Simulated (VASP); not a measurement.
# Lattice of CaZn2Sb2 across functionals and dispersion corrections, part 2 of 3

Which functional gives the lattice of CaZn2Sb2 as experiment finds it, and is a dearer one worth its cost? LASPH is on for some levels and off for others; the table marks which. The start is a cell from a database of measured crystal structures.

VASP 6.6.1, plane waves and PAW; the level of theory is named at each step.

So far. Step 2 (Relaxation with PBEsol): It ends with a largest force of 0.005 eV/Å and a pressure of -0.01 GPa. The volume lies -2.3 % from that of the database's start, which holds the thermal and zero-point expansion of its experiment. The conventional cell has a = 4.446 and c = 7.272 Å.

### Step 3. Relaxation with LDA

This step: LDA; plane waves and PAW (Ca_sv, Zn, Sb) (VASP 6.6.1).

LDA, the lowest rung, knows the local density alone.

INCAR

```
SYSTEM = CaZn2Sb2
PREC = Accurate
ENCUT = 520
EDIFF = 1E-06
NELM = 100
ISMEAR = -1
SIGMA = 0.05
LREAL = .FALSE.
ALGO = Normal
GGA = CA
NBANDS = 28
LORBIT = 11
LWAVE = .FALSE.
LCHARG = .FALSE.
KPAR = 2
IBRION = 2
NSW = 60
ISIF = 3
EDIFFG = -0.01
```

POSCAR

```
CaZn2Sb2
1.0
    4.4410000000      0.0000000000      0.0000000000
   -2.2205000000      3.8460188182      0.0000000000
    0.0000000000      0.0000000000      7.4640000000
Ca Zn Sb
1 2 2
Direct
    0.0000000000      0.0000000000      0.0000000000
    0.3333333333      0.6666666667      0.6307000000
    0.6666666667      0.3333333333      0.3693000000
    0.3333333333      0.6666666667      0.2571000000
    0.6666666667      0.3333333333      0.7429000000
```

KPOINTS

```
Automatic mesh
0
Gamma
5 5 3
0 0 0
```

PAW data sets: Ca_sv, Zn and Sb (PBE family, release 64).

Launch:

```sh
$ mpirun -np 2 vasp_std
```

Log:

```text
[banner, memory and clock lines left out]
running    2 mpi-ranks, on    1 nodes
 distrk:  each k-point on    1 cores,    2 groups
 distr:  one band on    1 cores,    1 groups

 POSCAR found type information on POSCAR CaZnSb
 POSCAR found :  3 types and       5 ions
 [... a notice as in an earlier step ...]

 LDA part: xc-table for (Slater(with rela. corr.)+CA(PZ))
 , standard interpolation
 POSCAR, INCAR and KPOINTS ok, starting setup
 FFT: planning ... GRIDC
 FFT: planning ... GRID_SOFT
 FFT: planning ... GRID
 WAVECAR not read
 entering main loop
       N       E                     dE             d eps       ncg     rms          rms(c)
DAV:   1     0.297224646739E+03    0.29722E+03   -0.19867E+04   672   0.166E+03
DAV:   2     0.122807045574E+01   -0.29600E+03   -0.29013E+03   700   0.371E+02
DAV:   3    -0.179271261096E+02   -0.19155E+02   -0.18876E+02   828   0.103E+02
DAV:   4    -0.186913563704E+02   -0.76423E+00   -0.76011E+00  1128   0.148E+01
DAV:   5    -0.187049989344E+02   -0.13643E-01   -0.13626E-01   872   0.180E+00    0.628E+00
DAV:   6    -0.178583938662E+02    0.84661E+00   -0.45741E+00   856   0.356E+01    0.450E+00
DAV:   7    -0.178364744670E+02    0.21919E-01   -0.78341E-01   760   0.769E+00    0.239E+00
DAV:   8    -0.178265337491E+02    0.99407E-02   -0.38443E-02   992   0.165E+00    0.668E-01
DAV:   9    -0.178249676394E+02    0.15661E-02   -0.69992E-03   936   0.125E+00    0.821E-02
DAV:  10    -0.178248910844E+02    0.76555E-04   -0.11273E-03   880   0.322E-01    0.277E-02
DAV:  11    -0.178249118659E+02   -0.20781E-04   -0.18014E-04   792   0.681E-02    0.170E-02
DAV:  12    -0.178249092913E+02    0.25746E-05   -0.11965E-05   956   0.304E-02    0.842E-03
DAV:  13    -0.178249094438E+02   -0.15255E-06   -0.39270E-06   744   0.920E-03
   1 F= -.17824909E+02 E0= -.17823766E+02  d E =-.178249E+02
 curvature:   0.00 expect dE= 0.000E+00 dE for cont linesearch  0.000E+00
 trial: gam= 0.00000 g(F)=  0.228E-02 g(S)=  0.164E+00 ort = 0.000E+00 (trialstep = 0.100E+01)
 search vector abs. value=  0.166E+00
 bond charge predicted
       N       E                     dE             d eps       ncg     rms          rms(c)
DAV:   1    -0.200916089620E+02   -0.22667E+01   -0.34296E+01   824   0.718E+01    0.105E+01
DAV:   2    -0.182252360035E+02    0.18664E+01   -0.12243E+01   756   0.691E+01    0.375E+00
DAV:   3    -0.179693999518E+02    0.25584E+00   -0.97963E-01   828   0.135E+01    0.188E+00
DAV:   4    -0.178979606053E+02    0.71439E-01   -0.29201E-01  1024   0.284E+00    0.631E-01
DAV:   5    -0.178955620926E+02    0.23985E-02   -0.20086E-02   920   0.131E+00    0.471E-01
DAV:   6    -0.178942796678E+02    0.12824E-02   -0.60363E-03   856   0.784E-01    0.108E-01
DAV:   7    -0.178943321346E+02   -0.52467E-04   -0.12372E-03   888   0.244E-01    0.356E-02
DAV:   8    -0.178943390206E+02   -0.68860E-05   -0.97943E-05   884   0.906E-02    0.182E-02
DAV:   9    -0.178943386645E+02    0.35615E-06   -0.33424E-05   864   0.545E-02    0.616E-03
DAV:  10    -0.178943384828E+02    0.18165E-06   -0.22454E-06   656   0.111E-02
   2 F= -.17894338E+02 E0= -.17892034E+02  d E =-.694290E-01
[... from here on, the cycles between the ionic steps are left out ...]
   3 F= -.17897095E+02 E0= -.17895045E+02  d E =-.721860E-01
   4 F= -.17900539E+02 E0= -.17898825E+02  d E =-.344341E-02
   5 F= -.17903214E+02 E0= -.17901991E+02  d E =-.611835E-02
   6 F= -.17904461E+02 E0= -.17903140E+02  d E =-.124762E-02
   7 F= -.17904643E+02 E0= -.17903268E+02  d E =-.142958E-02
   8 F= -.17904906E+02 E0= -.17903450E+02  d E =-.262430E-03
   9 F= -.17904906E+02 E0= -.17903445E+02  d E =-.262850E-03
  10 F= -.17905158E+02 E0= -.17903752E+02  d E =-.251973E-03
 trial-energy change:   -0.000252  1 .order   -0.000248   -0.000303   -0.000193
 step:   3.4669(harm=  3.4669)  dis= 0.01052  next Energy=   -17.905325 (dE=-0.419E-03)
 bond charge predicted
       N       E                     dE             d eps       ncg     rms          rms(c)
DAV:   1    -0.179060424821E+02   -0.88434E-03   -0.46982E-01   696   0.410E+00    0.190E-01
DAV:   2    -0.179055389275E+02    0.50355E-03   -0.34499E-03   856   0.835E-01    0.885E-02
DAV:   3    -0.179053915000E+02    0.14743E-03   -0.23935E-04   844   0.135E-01    0.407E-02
DAV:   4    -0.179053572912E+02    0.34209E-04   -0.10023E-04  1044   0.702E-02    0.116E-02
DAV:   5    -0.179053574959E+02   -0.20467E-06   -0.15600E-05   844   0.378E-02    0.679E-03
DAV:   6    -0.179053573342E+02    0.16169E-06   -0.15194E-06   612   0.131E-02
  11 F= -.17905357E+02 E0= -.17904041E+02  d E =-.451098E-03
 curvature:  -3.61 expect dE=-0.699E-04 dE for cont linesearch -0.454E-05
 trial: gam=-0.13464 g(F)=  0.139E-05 g(S)=  0.180E-04 ort = 0.252E-04 (trialstep = 0.170E+01)
 search vector abs. value=  0.217E-04
 reached required accuracy - stopping structural energy minimisation
```

Wall time 88 s (2 MPI ranks of AMD EPYC 9R45, shared host); peak memory 0.45 GiB.

OUTCAR, selected parts (step 3):

```text
The static configuration has the point symmetry D_3d.

 Found     12 irreducible k-points:

   NELECT =      44.0000    total number of electrons

 E-fermi :   4.8737

 k-point     1 :       0.0000    0.0000    0.0000
  band No.  band energies     occupation
    ...
     16      -2.6253      2.00000
     17      -0.5140      2.00000
     18       3.4073      2.00000
     19       3.4073      2.00000
     20       4.6669      1.96850
     21       5.0495      0.05773
     22       5.0495      0.05773
     23       5.1889      0.00365
     24       6.4330      0.00000
     25       6.6435      0.00000
    ...

 k-point     2 :       0.2000   -0.0000    0.0000
  band No.  band energies     occupation
    ...
     18       1.3005      2.00000
     19       2.7318      2.00000
     20       2.9978      2.00000
     21       4.2224      2.00000
     22       4.3022      1.99998
     23       5.7537      0.00000
     24       6.7436      0.00000
     25       7.1066      0.00000
     26       7.5259      0.00000
     27       7.6411      0.00000
    ...

  Total        0.0220410      0.0220410      0.0298391     -0.0000000     -0.0000000      0.0000000
  in kB        0.2943729      0.2943729      0.3985231     -0.0000000     -0.0000000      0.0000000
  external PRESSURE =       0.3290896 kB  Pullay stress =       0.0000000 kB

  energy-cutoff  :      520.00
  volume of cell :      119.96
      direct lattice vectors                 reciprocal lattice vectors
     4.394882605  0.000000000  0.000000000     0.227537363  0.131368758  0.000000000
    -2.197441302  3.806079982  0.000000000    -0.000000000  0.262737516  0.000000000
     0.000000000 -0.000000000  7.171635231    -0.000000000 -0.000000000  0.139438213

 POSITION                                       TOTAL-FORCE (eV/Angst)
 -----------------------------------------------------------------------------------
      0.00000      0.00000      0.00000        -0.000000     -0.000000      0.000000
     -0.00000      2.53739      4.55564        -0.000000     -0.000000      0.003442
      2.19744      1.26869      2.61600        -0.000000      0.000000     -0.003442
     -0.00000      2.53739      1.83317        -0.000000      0.000000     -0.001589
      2.19744      1.26869      5.33847         0.000000     -0.000000      0.001589
 -----------------------------------------------------------------------------------
    total drift:                                0.000000      0.000000     -0.000000

  FREE ENERGIE OF THE ION-ELECTRON SYSTEM (eV)
  ---------------------------------------------------
  free  energy   TOTEN  =       -17.9053573342 eV

  energy  without entropy=      -17.9027244978  energy(sigma->0) =      -17.90404092

 total charge
# of ion       s       p       d       tot
------------------------------------------
    1        2.035   5.834   0.298   8.167
    2        0.589   0.445   9.754  10.788
    3        0.589   0.445   9.754  10.788
    4        1.128   1.427   0.022   2.576
    5        1.128   1.427   0.022   2.576
--------------------------------------------------
tot          5.468   9.577  19.850  34.896

[... 8 parts as in an earlier step ...]

[... 5 further parts left out ...]
```

CONTCAR:

```
CaZn2Sb2
   1.00000000000000
     4.3948826045369263    0.0000000000000000    0.0000000000000000
    -2.1974413022684631    3.8060799821728191    0.0000000000000000
     0.0000000000000000   -0.0000000000000000    7.1716352312433314
  Ca              Zn              Sb
     1     2     2
Direct
     0.0000000000000000    0.0000000000000000    0.0000000000000000
     0.3333333332999970    0.6666666667000030    0.6352299533180046
     0.6666666667000030    0.3333333332999970    0.3647700466819954
     0.3333333332999970    0.6666666667000030    0.2556138048643237
     0.6666666667000030    0.3333333332999970    0.7443861951356762
```

The PAW data sets were made with PBE, though LDA sets exist; this is a small mismatch.

Relaxation path:

```csv
step,energy less that of the first step (eV),largest force (eV/Å),pressure (GPa),volume (Å³)
1,0.0000,0.1531,-2.93,127.49
2,-0.0694,0.1650,0.71,119.07
3,-0.0722,0.1069,0.06,120.37
4,-0.0756,0.0888,0.03,120.30
5,-0.0783,0.0845,0.00,120.17
6,-0.0796,0.0487,-0.08,120.15
7,-0.0797,0.0330,-0.09,120.14
8,-0.0800,0.0217,0.08,119.78
9,-0.0800,0.0210,0.10,119.76
10,-0.0802,0.0144,0.05,119.83
11,-0.0804,0.0034,0.03,119.96
```

```csv
"conventional cell, symmetrised",before,after,change
a (Å),4.441,4.395,-1.0 %
b (Å),4.441,4.395,-1.0 %
c (Å),7.464,7.172,-3.9 %
volume (Å³/atom),25.50,23.99,-5.9 %
```

The atoms that moved most (Å, as changes of fractional coordinates times the final cell):

```csv
atom,dx,dy,dz,length
Zn2,0.000,0.000,0.032,0.032
Zn3,0.000,0.000,-0.032,0.032
Sb4,0.000,0.000,-0.011,0.011
Sb5,0.000,0.000,0.011,0.011
```

The relaxed structure:

```xyz
5
Lattice="4.3949 0.0000 0.0000 -2.1974 3.8061 0.0000 0.0000 0.0000 7.1716" Properties=species:S:1:pos:R:3 pbc="T T T"
Ca    0.0000    0.0000    0.0000
Zn    0.0000    2.5374    4.5556
Zn    2.1974    1.2687    2.6160
Sb    0.0000    2.5374    1.8332
Sb    2.1974    1.2687    5.3385
```

Numbers from this step:

| Property | Result |
| --- | --- |
| free energy (TOTEN) | -17.91 eV |
| energy at zero smearing | -17.90 eV |
| Fermi energy | 4.874 eV |
| pressure | 0.03291 GPa |
| SCF cycles over all ionic steps | 74 |

It ends at 23.99 Å³/atom, -5.9 % from the start, with 0.03 GPa left. The conventional cell has a = 4.395 and c = 7.172 Å.

### Step 4. Relaxation with PBE

This step: PBE; plane waves and PAW (Ca_sv, Zn, Sb) (VASP 6.6.1).

PBE, the usual starting point, adds the gradient of the density.

Edit INCAR of step 3 so:

```diff
@@ -9,3 +9,3 @@
 ALGO = Normal
-GGA = CA
+GGA = PE
 NBANDS = 28
```

POSCAR is that of step 3.

KPOINTS is that of step 3.

Launch:

```sh
$ mpirun -np 2 vasp_std
```

Log:

```text
[banner, memory and clock lines left out]
running    2 mpi-ranks, on    1 nodes
[...]
LDA part: xc-table for (Slater+PW92), standard interpolation
 POSCAR, INCAR and KPOINTS ok, starting setup
[...]
entering main loop
       N       E                     dE             d eps       ncg     rms          rms(c)
DAV:   1     0.299363611098E+03    0.29936E+03   -0.19918E+04   672   0.166E+03
DAV:   2     0.443954153820E+01   -0.29492E+03   -0.28914E+03   700   0.372E+02
DAV:   3    -0.145417197406E+02   -0.18981E+02   -0.18706E+02   828   0.102E+02
DAV:   4    -0.153094205862E+02   -0.76770E+00   -0.76392E+00  1136   0.147E+01
[...]
DAV:  12    -0.145982004381E+02    0.81449E-05   -0.21168E-05   876   0.298E-02    0.143E-02
DAV:  13    -0.145982035009E+02   -0.30628E-05   -0.28719E-05   788   0.275E-02    0.470E-03
DAV:  14    -0.145982041155E+02   -0.61458E-06   -0.27433E-06   760   0.104E-02
   1 F= -.14598204E+02 E0= -.14596324E+02  d E =-.145982E+02
[... from here on, the cycles between the ionic steps are left out ...]
   2 F= -.14620516E+02 E0= -.14619602E+02  d E =-.223119E-01
   3 F= -.14620607E+02 E0= -.14619650E+02  d E =-.224026E-01
   4 F= -.14622640E+02 E0= -.14621915E+02  d E =-.203314E-02
   5 F= -.14623300E+02 E0= -.14622746E+02  d E =-.269285E-02
   6 F= -.14623301E+02 E0= -.14622739E+02  d E =-.269454E-02
   7 F= -.14623763E+02 E0= -.14623199E+02  d E =-.462101E-03
   8 F= -.14624216E+02 E0= -.14623647E+02  d E =-.914228E-03
   9 F= -.14624486E+02 E0= -.14623906E+02  d E =-.118504E-02
  10 F= -.14624584E+02 E0= -.14624045E+02  d E =-.974139E-04
  11 F= -.14624632E+02 E0= -.14624078E+02  d E =-.146046E-03
  12 F= -.14624630E+02 E0= -.14624081E+02  d E =-.143577E-03
  13 F= -.14624632E+02 E0= -.14624081E+02  d E =-.146151E-03
  14 F= -.14624741E+02 E0= -.14624203E+02  d E =-.108429E-03
  15 F= -.14624773E+02 E0= -.14624242E+02  d E =-.140121E-03
[...]
reached required accuracy - stopping structural energy minimisation
```

The job ended after 2 min (2 MPI ranks; peak memory 0.54 GiB; 4 min of CPU time).

Parts of OUTCAR (step 4):

```text
  Total       -0.0145201     -0.0145201      0.0084168     -0.0000000      0.0000000     -0.0000000
  in kB       -0.1773607     -0.1773607      0.1028100     -0.0000000      0.0000000     -0.0000000
  external PRESSURE =      -0.0839704 kB  Pullay stress =       0.0000000 kB

 POSITION                                       TOTAL-FORCE (eV/Angst)
 -----------------------------------------------------------------------------------
      0.00000      0.00000      0.00000        -0.000000     -0.000000      0.000000
     -0.00000      2.61075      4.69915         0.000000      0.000000      0.001523
      2.26098      1.30538      2.70780        -0.000000     -0.000000     -0.001523
     -0.00000      2.61075      1.90292         0.000000      0.000000      0.006004
      2.26098      1.30538      5.50403        -0.000000     -0.000000     -0.006004
 -----------------------------------------------------------------------------------
    total drift:                                0.000000     -0.000000      0.000000

  FREE ENERGIE OF THE ION-ELECTRON SYSTEM (eV)
  ---------------------------------------------------
  free  energy   TOTEN  =       -14.6247726090 eV

  energy  without entropy=      -14.6237123137  energy(sigma->0) =      -14.62424246

[... 2 parts as in an earlier step ...]

[... 2 further parts left out ...]
[key lines of the parts left out:]
E-fermi :   4.3435
```

The steps of the relaxation:

```csv
step,energy less that of the first step (eV),largest force (eV/Å),pressure (GPa),volume (Å³)
1,0.0000,0.0598,1.49,127.49
2,-0.0223,0.0402,-0.22,131.91
3,-0.0224,0.0355,-0.14,131.67
4,-0.0244,0.0469,-0.08,131.51
5,-0.0251,0.0630,-0.03,131.35
6,-0.0251,0.0617,-0.02,131.36
7,-0.0256,0.0512,0.02,131.25
8,-0.0260,0.0365,0.07,131.10
9,-0.0263,0.0206,0.12,130.79
10,-0.0264,0.0330,-0.07,131.30
11,-0.0264,0.0284,0.03,131.11
12,-0.0264,0.0298,-0.04,131.17
13,-0.0264,0.0291,-0.01,131.14
14,-0.0265,0.0143,0.00,131.16
15,-0.0266,0.0060,-0.01,131.17
```

```csv
"conventional cell, symmetrised",before,after,change
a (Å),4.441,4.522,+1.8 %
b (Å),4.441,4.522,+1.8 %
c (Å),7.464,7.407,-0.8 %
volume (Å³/atom),25.50,26.23,+2.9 %
```

The atoms that moved most (Å, as changes of fractional coordinates times the final cell):

```csv
atom,dx,dy,dz,length
Zn2,0.000,0.000,0.028,0.028
Zn3,0.000,0.000,-0.028,0.028
```

The relaxed structure:

```cif
data_structure
_symmetry_space_group_name_H-M 'P 1'
_symmetry_Int_Tables_number 1
_cell_length_a 4.5220
_cell_length_b 4.5220
_cell_length_c 7.4070
_cell_angle_alpha 90.000
_cell_angle_beta 90.000
_cell_angle_gamma 120.000
_cell_volume 131.17
loop_
_atom_site_label
_atom_site_type_symbol
_atom_site_fract_x
_atom_site_fract_y
_atom_site_fract_z
_atom_site_occupancy
Ca1 Ca 0.00000 0.00000 0.00000 1
Zn2 Zn 0.33333 0.66667 0.63442 1
Zn3 Zn 0.66667 0.33333 0.36558 1
Sb4 Sb 0.33333 0.66667 0.25691 1
Sb5 Sb 0.66667 0.33333 0.74309 1
```

It ends at 26.23 Å³/atom, +2.9 % from the start, with -0.01 GPa left. The conventional cell has a = 4.522 and c = 7.407 Å.

### Step 5. Relaxation with r2SCAN

This step: r2SCAN; plane waves and PAW (Ca_sv, Zn, Sb) (VASP 6.6.1).

r2SCAN adds the kinetic-energy density, costs more than a GGA and is run with LASPH.

Edit INCAR of step 4 so:

```diff
@@ -9,3 +9,4 @@
 ALGO = Normal
-GGA = PE
+METAGGA = R2SCAN
+LASPH = .TRUE.
 NBANDS = 28
```

POSCAR is that of step 4.

KPOINTS is that of step 4.

Launch:

```sh
$ mpirun -np 2 vasp_std
```

Log:

```text
[banner, memory and clock lines left out]
running    2 mpi-ranks, on    1 nodes
[...]
[... a notice as in an earlier step ...]

 LDA part: xc-table for (None), standard interpolation
 POSCAR, INCAR and KPOINTS ok, starting setup
[...]
entering main loop
       N       E                     dE             d eps       ncg     rms          rms(c)
DAV:   1     0.240392852341E+03    0.24039E+03   -0.20587E+04   672   0.172E+03
DAV:   2    -0.640024612035E+02   -0.30440E+03   -0.29853E+03   700   0.384E+02
DAV:   3    -0.844672031349E+02   -0.20465E+02   -0.20138E+02   836   0.108E+02
DAV:   4    -0.853223450156E+02   -0.85514E+00   -0.84931E+00  1160   0.155E+01
[...]
DAV:  15    -0.789795860331E+02   -0.16821E-05   -0.34641E-07   456   0.405E-03    0.435E-04
DAV:  16    -0.789795883246E+02   -0.22915E-05   -0.68337E-08   432   0.271E-03    0.211E-04
DAV:  17    -0.789795884771E+02   -0.15249E-06   -0.31939E-08   420   0.202E-03
   1 F= -.78979588E+02 E0= -.78978211E+02  d E =-.789796E+02
[... from here on, the cycles between the ionic steps are left out ...]
   2 F= -.78980372E+02 E0= -.78978741E+02  d E =-.783480E-03
   3 F= -.78980503E+02 E0= -.78978623E+02  d E =-.914347E-03
   4 F= -.78980530E+02 E0= -.78978719E+02  d E =-.941659E-03
   5 F= -.78980703E+02 E0= -.78978869E+02  d E =-.173308E-03
   6 F= -.78980703E+02 E0= -.78978869E+02  d E =-.172689E-03
   7 F= -.78980716E+02 E0= -.78978902E+02  d E =-.126968E-04
 trial-energy change:   -0.000013  1 .order   -0.000027   -0.000035   -0.000019
 step:   2.4506(harm=  2.4506)  dis= 0.00145  next Energy=   -78.980740 (dE=-0.373E-04)
 reached required accuracy - stopping structural energy minimisation
```

Run time: 5 min. Hardware: 2 MPI ranks; peak memory 0.58 GiB.

Parts of OUTCAR (step 5):

```text
  Total       -0.0027503     -0.0027503      0.0246647      0.0000000      0.0000000     -0.0000000
  in kB       -0.0344601     -0.0344601      0.3090382      0.0000000      0.0000000     -0.0000000
  external PRESSURE =       0.0800393 kB  Pullay stress =       0.0000000 kB

 POSITION                                       TOTAL-FORCE (eV/Angst)
 -----------------------------------------------------------------------------------
      0.00000     -0.00000      7.45438        -0.000000     -0.000000      0.000000
     -0.00000      2.56954      4.69955        -0.000000     -0.000000      0.001332
      2.22529      1.28477      2.75482         0.000000      0.000000     -0.001332
     -0.00000      2.56954      1.92508         0.000000     -0.000000      0.004354
      2.22529      1.28477      5.52930        -0.000000      0.000000     -0.004354
 -----------------------------------------------------------------------------------
    total drift:                                0.000000     -0.000000     -0.000000

  FREE ENERGIE OF THE ION-ELECTRON SYSTEM (eV)
  ---------------------------------------------------
  free  energy   TOTEN  =       -78.9807155220 eV

  energy  without entropy=      -78.9770884965  energy(sigma->0) =      -78.97890201

[... 2 parts as in an earlier step ...]

[... 2 further parts left out ...]
[key lines of the parts left out:]
E-fermi :   4.7142
```

The gap is read on the k-mesh alone, so it is an upper bound where the band edges lie off the mesh. The gap is under twice the smearing width, so the edge states are partly filled and the run can't tell a small gap from a semimetal.

Step by step:

```csv
step,energy less that of the first step (eV),largest force (eV/Å),pressure (GPa),volume (Å³)
1,0.0000,0.0722,0.11,127.49
2,-0.0008,0.0446,0.00,127.80
3,-0.0009,0.0201,-0.10,128.09
4,-0.0009,0.0267,-0.07,128.01
5,-0.0011,0.0066,0.03,127.83
6,-0.0011,0.0068,0.02,127.83
7,-0.0011,0.0044,0.01,127.87
```

```csv
"conventional cell, symmetrised",before,after,change
a (Å),4.441,4.451,+0.2 %
b (Å),4.441,4.451,+0.2 %
c (Å),7.464,7.454,-0.1 %
volume (Å³/atom),25.50,25.57,+0.3 %
```

Final coordinates:

```xyz
5
Lattice="4.4506 0.0000 0.0000 -2.2253 3.8543 0.0000 0.0000 0.0000 7.4544" Properties=species:S:1:pos:R:3 pbc="T T T"
Ca    0.0000    0.0000    0.0000
Zn    0.0000    2.5695    4.6996
Zn    2.2253    1.2848    2.7548
Sb    0.0000    2.5695    1.9251
Sb    2.2253    1.2848    5.5293
```

It ends at 25.57 Å³/atom, +0.3 % from the start, with 0.01 GPa left. The conventional cell has a = 4.451 and c = 7.454 Å.

(Part 2 of 3 ends here.)

[Lines on the potential files, build, host, timing and source positions are cut from VASP's logs without a mark.]

[Logs are printed without paths, hosts, clocks, repeated set-up lines and the standing remarks that a program may print on its own settings, such as how far it seeks lower states.]

[Hosts, paths, dates, database ids (printed as entryN), source tags and the programs' standing remarks are cut or masked in the printed files.]

[A measured line is paired with the nearest computed mode of its activity, which favours agreement.]

[In band tables of VASP the shares of atoms and orbitals are scaled to a sum of 1 inside the atoms' spheres.]
